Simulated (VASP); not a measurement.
All values below come from PW91 GGA, VASP's PBE PAW potentials (set 64) (plane waves; VASP). For the first row: Settings: 520 eV cut-off, 15×15×15 Γ-centred mesh, first-order Methfessel-Paxton smearing of 0.10 eV, potentials Li_sv.

```json
[
 {"system": "Li (bcc)", "energy (eV/atom)": "-1.8882"},
 {"system": "Li atom", "energy (eV/atom)": "-0.2686"}
]
```

The atom is spin-polarised in a large box without symmetry, with one unpaired electron; no zero-point energy is added.

The cohesive energy of Li is the energy of the free atom less that of the solid per atom: -0.2686 − (-1.8882) = 1.620 eV/atom. Measured: 1.668 eV/atom at 0 K (as given by Gábor I. Csonka et al., Physical Review B (2009), arXiv:0903.4037; from 0 K enthalpies of formation; zero-point vibration energy (9/8 kB θD) added).

The solid is Li in the bcc structure.
